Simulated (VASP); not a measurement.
# MnBe3 (Pm-3m) in VASP: single point with PBEsol

Aim: the single point of MnBe3 with PBEsol.

All numbers are computed with VASP 6.6.1; they aren't measurements. Logs are shortened: lines on timing, memory, paths and dates and some standing lists are left out, and cuts for length are marked.

**1. The crystal as given**

Symmetry: Pm-3m, No. 221, cubic system. Conventional cell: a = 3.252 Å, b = 3.252 Å, c = 3.252 Å, α = 90.00°, β = 90.00°, γ = 90.00°. Around Be (site symmetry 4/mmm) lie 8 Be at 2.30 Å and 4 Mn at 2.30 Å. Around Mn (site symmetry m-3m) lie 12 Be at 2.30 Å.

The cell comes from a database or a generator and needn't be the stable form of this composition.

**2. Single point, PBEsol, collinear spin, typed start**

INCAR reads:

```
SYSTEM = MnBe3
  ALGO = Normal
  EDIFF = 1E-7
  ENCUT = 520
  GGA = PS
  ISIF = 2
  ISMEAR = -1
  ISPIN = 2
  LASPH = .TRUE.
  LCHARG = .TRUE.
  LELF = .TRUE.
  LMAXMIX = 4
  LORBIT = 11
  LREAL = .FALSE.
  LVHAR = .TRUE.
  LWAVE = .FALSE.
  MAGMOM = 0 0 0 2.8
  NBANDS = 22
  NELM = 150
  PREC = Accurate
  SIGMA = 0.05
```

KPOINTS reads:

```
k-points
0
G
  7 7 7
  0 0 0
```

POSCAR reads:

```
MnBe3
1.0
    3.2517450000      0.0000000000      0.0000000000
    0.0000000000      3.2517450000      0.0000000000
    0.0000000000      0.0000000000      3.2517450000
Be Mn
3 1
Direct
    0.0000000000      0.5000000000      0.5000000000
    0.5000000000      0.0000000000      0.5000000000
    0.5000000000      0.5000000000      0.0000000000
    0.0000000000      0.0000000000      0.0000000000
```

Potentials or basis: VASP PAW PBE potentials, release 64 (Be, Mn_pv).

Launch:

```sh
$ cat potpaw_PBE.64/Be/POTCAR potpaw_PBE.64/Mn_pv/POTCAR > POTCAR
$ mpirun -np 1 vasp_std > vasp.out
```

OUTCAR:

```text
SYSTEM = MnBe3
   EDIFF = 1E-7
   ENCUT = 520
   GGA = PS
   ISIF = 2
   ISMEAR = -1
   ISPIN = 2
   LASPH = .TRUE.
   LORBIT = 11
   LREAL = .FALSE.
   NELM = 150
   PREC = Accurate

 ion  position               nearest neighbor table
   1  0.000  0.500  0.500-   2 2.30   3 2.30   4 2.30   3 2.30   4 2.30   2 2.30   4 2.30   4 2.30
                             2 2.30   3 2.30   3 2.30   2 2.30
   2  0.500  0.000  0.500-   1 2.30   3 2.30   4 2.30   3 2.30   4 2.30   1 2.30   3 2.30   3 2.30
                             1 2.30   4 2.30   4 2.30   1 2.30
   3  0.500  0.500  0.000-   1 2.30   2 2.30   4 2.30   1 2.30   2 2.30   2 2.30   4 2.30   2 2.30
                             1 2.30   4 2.30   1 2.30   4 2.30
   4  0.000  0.000  0.000-   1 2.30   2 2.30   3 2.30   1 2.30   2 2.30   1 2.30   3 2.30   1 2.30
                             2 2.30   3 2.30   2 2.30   3 2.30

  LATTYP: Found a simple cubic cell.
 ALAT       =     3.2517450000

  Lattice vectors:

 A1 = (   3.2517450000,   0.0000000000,   0.0000000000)
 A2 = (   0.0000000000,   3.2517450000,   0.0000000000)
 A3 = (   0.0000000000,   0.0000000000,   3.2517450000)

Analysis of symmetry for initial positions (statically):
=====================================================================
 Subroutine PRICEL returns:
 Original cell was already a primitive cell.

 Routine SETGRP: Setting up the symmetry group for a
 simple cubic supercell.

 Subroutine GETGRP returns: Found 48 space group operations
 (whereof 48 operations were pure point group operations)
 out of a pool of 48 trial point group operations.

The static configuration has the point symmetry O_h .

Analysis of symmetry for dynamics (positions and initial velocities):
=====================================================================
 Subroutine PRICEL returns:
 Original cell was already a primitive cell.

 Routine SETGRP: Setting up the symmetry group for a
 simple cubic supercell.

 Subroutine GETGRP returns: Found 48 space group operations
 (whereof 48 operations were pure point group operations)
 out of a pool of 48 trial point group operations.

The dynamic configuration has the point symmetry O_h .

Analysis of structural, dynamic, and magnetic symmetry:
=====================================================================
 Subroutine PRICEL returns:
 Original cell was already a primitive cell.

 Routine SETGRP: Setting up the symmetry group for a
 simple cubic supercell.

 Subroutine GETGRP returns: Found 48 space group operations
 (whereof 48 operations were pure point group operations)
 out of a pool of 48 trial point group operations.

The overall configuration has the point symmetry O_h .

 Subroutine INISYM returns: Found 48 space group operations
 (whereof 48 operations are pure point group operations),
 and found     1 'primitive' translations

----------------------------------------------------------------------------------------

                                     Primitive cell

  volume of cell :      34.3834

  direct lattice vectors                    reciprocal lattice vectors
     3.251745000  0.000000000  0.000000000     0.307527189  0.000000000  0.000000000
     0.000000000  3.251745000  0.000000000     0.000000000  0.307527189  0.000000000
     0.000000000  0.000000000  3.251745000     0.000000000  0.000000000  0.307527189

  length of vectors
     3.251745000  3.251745000  3.251745000     0.307527189  0.307527189  0.307527189

  position of ions in fractional coordinates (direct lattice)
     0.000000000  0.500000000  0.500000000
     0.500000000  0.000000000  0.500000000
     0.500000000  0.500000000  0.000000000
     0.000000000  0.000000000  0.000000000

  ion indices of the primitive-cell ions
   primitive index   ion index
                 1           1
                 2           2
                 3           3
                 4           4

----------------------------------------------------------------------------------------

 KPOINTS: k-points

Automatic generation of k-mesh.
 Grid dimensions read from file:
 generate k-points for:    7    7    7

 Generating k-lattice:

  Cartesian coordinates                     Fractional coordinates (reciprocal lattice)
     0.043932456  0.000000000  0.000000000     0.142857143  0.000000000  0.000000000
     0.000000000  0.043932456  0.000000000     0.000000000  0.142857143  0.000000000
     0.000000000  0.000000000  0.043932456     0.000000000  0.000000000  0.142857143

  Length of vectors
     0.043932456  0.043932456  0.043932456

  Shift w.r.t. Gamma in fractional coordinates (k-lattice)
     0.000000000  0.000000000  0.000000000

 Subroutine IBZKPT returns following result:
 ===========================================

 Found     20 irreducible k-points:

 Following reciprocal coordinates:
            Coordinates               Weight
  0.000000  0.000000  0.000000      1.000000
  0.142857  0.000000  0.000000      6.000000
  0.285714  0.000000  0.000000      6.000000
  0.428571  0.000000  0.000000      6.000000
  0.142857  0.142857  0.000000     12.000000
  0.285714  0.142857  0.000000     24.000000
[... 12 lines left out ...]
  0.428571  0.428571  0.285714     24.000000
  0.428571  0.428571  0.428571      8.000000
   k-points           NKPTS =     20   k-points in BZ     NKDIM =     20   number of bands    NBANDS=     22
   number of dos      NEDOS =    301   number of ions     NIONS =      4
   total plane-waves  NPLWV =  13824
   dimension x,y,z NGX =    24 NGY =   24 NGZ =   24
   dimension x,y,z NGXF=    48 NGYF=   48 NGZF=   48
   ions per type =               3   1
   NGX,Y,Z   is equivalent  to a cutoff of  12.27, 12.27, 12.27 a.u.
   NGXF,Y,Z  is equivalent  to a cutoff of  24.54, 24.54, 24.54 a.u.
 SYSTEM =  MnBe3
   PREC   = accura    normal or accurate (medium, high low for compatibility)
   ISTART =      0    job   : 0-new  1-cont  2-samecut
   ICHARG =      2    charge: 1-file 2-atom 10-const
   ISPIN  =      2    spin polarized calculation?
   LNONCOLLINEAR =      F non collinear calculations
   LSORBIT =      F    spin-orbit coupling
   LASPH  =      T    aspherical Exc in radial PAW
   ENCUT  =  520.0 eV  38.22 Ry    6.18 a.u.   6.05  6.05  6.05*2*pi/ulx,y,z
   NELM   =    150;   NELMIN=  2; NELMDL= -5     # of ELM steps
   EDIFF  = 0.1E-06   stopping-criterion for ELM
   LREAL  =      F    real-space projection
   EDIFFG = 0.1E-05   stopping-criterion for IOM
   NSW    =      0    number of steps for IOM
   IBRION =     -1    ionic relax: 0-MD 1-quasi-New 2-CG
   NFREE  =      0    steps in history (QN), initial steepest desc. (CG)
   ISIF   =      2    stress and relaxation
   ISYM   =      2    0-nonsym 1-usesym 2-fastsym
   POTIM  = 0.5000    time-step for ionic-motion
   TEBEG  =    0.0;   TEEND  =   0.0 temperature during run
   PSTRESS=    0.0 pullay stress
   NELECT =      19.0000    total number of electrons
   NUPDOWN=      -1.0000    fix difference up-down
   EMIN   =  10.00;   EMAX   =-10.00  energy-range for DOS
   EFERMI =   0.00;   METHOD = LEGACY
   ISMEAR =    -1;   SIGMA  =   0.05  broadening in eV -4-tet -1-fermi 0-gaus
   EFERMI_NEDOS =   21; number of points for ismear=-14 and -15
   IALGO  =     38    algorithm
   IMIX   =      4    mixing-type and parameters
     AMIX     =   0.40;   BMIX     =  1.00
     AMIX_MAG =   1.60;   BMIX_MAG =  1.00
  volume/ion in A,a.u.               =       8.60        58.01
  Fermi-wavevector in a.u.,A,eV,Ry     =   1.343413  2.538682 24.555230  1.804759
  Thomas-Fermi vector in A             =   2.471489
   LORBIT       =     11    0 simple, 1 ext, 2 COOP (PROOUT), +10 PAW based schemes
   GGA     = PS    functional components
   LHFCALC =     F    Hartree Fock is set to
   AEXX    =    0.0000 exact exchange contribution
   IVDW    =     0    specifies the selected vdW correction
   LEPSILON=     F    determine dielectric tensor
   LRPA    =     F    only Hartree local field effects (RPA)
 spin polarized calculation
  energy-cutoff  :      520.00
  volume of cell :       34.38
 maximum number of plane-waves:       940
   NGX = 13   NGY = 13   NGZ = 13

 number of electron      19.0000018 magnetization       0.9062421

 Free energy of the ion-electron system (eV)
  ---------------------------------------------------
  ext. energy  EPLUGINS =         0.00000000
  ---------------------------------------------------
  free energy    TOTEN  =       -22.39383088 eV

  energy without entropy =      -22.37992277  energy(sigma->0) =      -22.38687683

 E-fermi :   7.4653     XC(G=0): -11.7138

 val. band max:        7.4588468380   @ k =   0.2857   0.2857   0.0000
 cond. band min:       7.5184444894   @ k =   0.4286   0.2857   0.2857
 fundamental gap:      0.0595976515
 Fermi energy:         7.4652930690

 spin component 1

 k-point     1 :       0.0000    0.0000    0.0000
  band No.  band energies     occupation
      1     -40.4645      1.00000
      2     -40.4645      1.00000
      3     -40.4645      1.00000
      4      -2.4232      1.00000
      5       4.7928      1.00000
      6       4.7928      1.00000
[... 469 lines left out ...]
     20      23.8159      0.00000
     21      23.8159      0.00000
 Fermi energy:         7.4652930690

 spin component 2

 k-point     1 :       0.0000    0.0000    0.0000
  band No.  band energies     occupation
      1     -39.3557      1.00000
      2     -39.3557      1.00000
      3     -39.3557      1.00000
      4      -2.4306      1.00000
      5       5.6751      1.00000
      6       5.6751      1.00000
[... 469 lines left out ...]
     20      23.7344      0.00000
     21      23.7344      0.00000
 [bands above 21 left out]

------------------------ aborting loop because EDIFF is reached ----------------------------------------

  FORCE on cell =-STRESS in cart. coord.  units (eV):
  Direction    XX          YY          ZZ          XY          YZ          ZX
  --------------------------------------------------------------------------------------
  -------------------------------------------------------------------------------------
  Total       -0.8362870     -0.8362870     -0.8362870     -0.0000000      0.0000000     -0.0000000
  in kB      -38.9687499    -38.9687499    -38.9687499     -0.0000000      0.0000000     -0.0000000
  external PRESSURE =     -38.9687499 kB  Pullay stress =       0.0000000 kB

 VOLUME and BASIS-vectors are now :
 -----------------------------------------------------------------------------
  energy-cutoff  :      520.00
  volume of cell :       34.38
      direct lattice vectors                 reciprocal lattice vectors
     3.251745000  0.000000000  0.000000000     0.307527189  0.000000000  0.000000000
     0.000000000  3.251745000  0.000000000     0.000000000  0.307527189  0.000000000
     0.000000000  0.000000000  3.251745000     0.000000000  0.000000000  0.307527189

 POSITION                                       TOTAL-FORCE (eV/Angst)
 -----------------------------------------------------------------------------------
      0.00000      1.62587      1.62587         0.000000      0.000000      0.000000
      1.62587      0.00000      1.62587         0.000000      0.000000      0.000000
      1.62587      1.62587      0.00000         0.000000      0.000000      0.000000
      0.00000      0.00000      0.00000         0.000000      0.000000      0.000000
 -----------------------------------------------------------------------------------
    total drift:                                0.000000      0.000000      0.000000

  FREE ENERGIE OF THE ION-ELECTRON SYSTEM (eV)
  ---------------------------------------------------
  free  energy   TOTEN  =       -22.3938308827 eV

  energy  without entropy=      -22.3799227740  energy(sigma->0) =      -22.38687683

 total charge

# of ion       s       p       d       tot
------------------------------------------
    1        0.453   0.739   0.000   1.192
    2        0.453   0.739   0.000   1.192
    3        0.453   0.739   0.000   1.192
    4        0.346   6.362   5.295  12.003
--------------------------------------------------
tot          1.706   8.579   5.295  15.580

 magnetization (x)

# of ion       s       p       d       tot
------------------------------------------
    1       -0.009  -0.027   0.000  -0.036
    2       -0.009  -0.027   0.000  -0.036
    3       -0.009  -0.027   0.000  -0.036
    4        0.009  -0.004   1.035   1.041
--------------------------------------------------
tot         -0.018  -0.083   1.035   0.934
```

Run time: 51 s. Hardware: 1 thread of Intel Xeon 8259CL, shared host; peak memory 0.16 GiB.

What came out:

```
Free energy                                           : -22.3938 eV
Pressure                                              : -3.9 GPa
Band gap on the k mesh                                : none (metal or under the smearing width)
Net moment                                            : 0.91 μB per cell
Site moments                                          : Be -0.04; Mn +1.04 μB
Valence electrons inside the program's atomic spheres : Be 1.19; Mn 12.00
```

Caveat: the PAW data sets were made with another functional, which shifts forces and pressure a little.
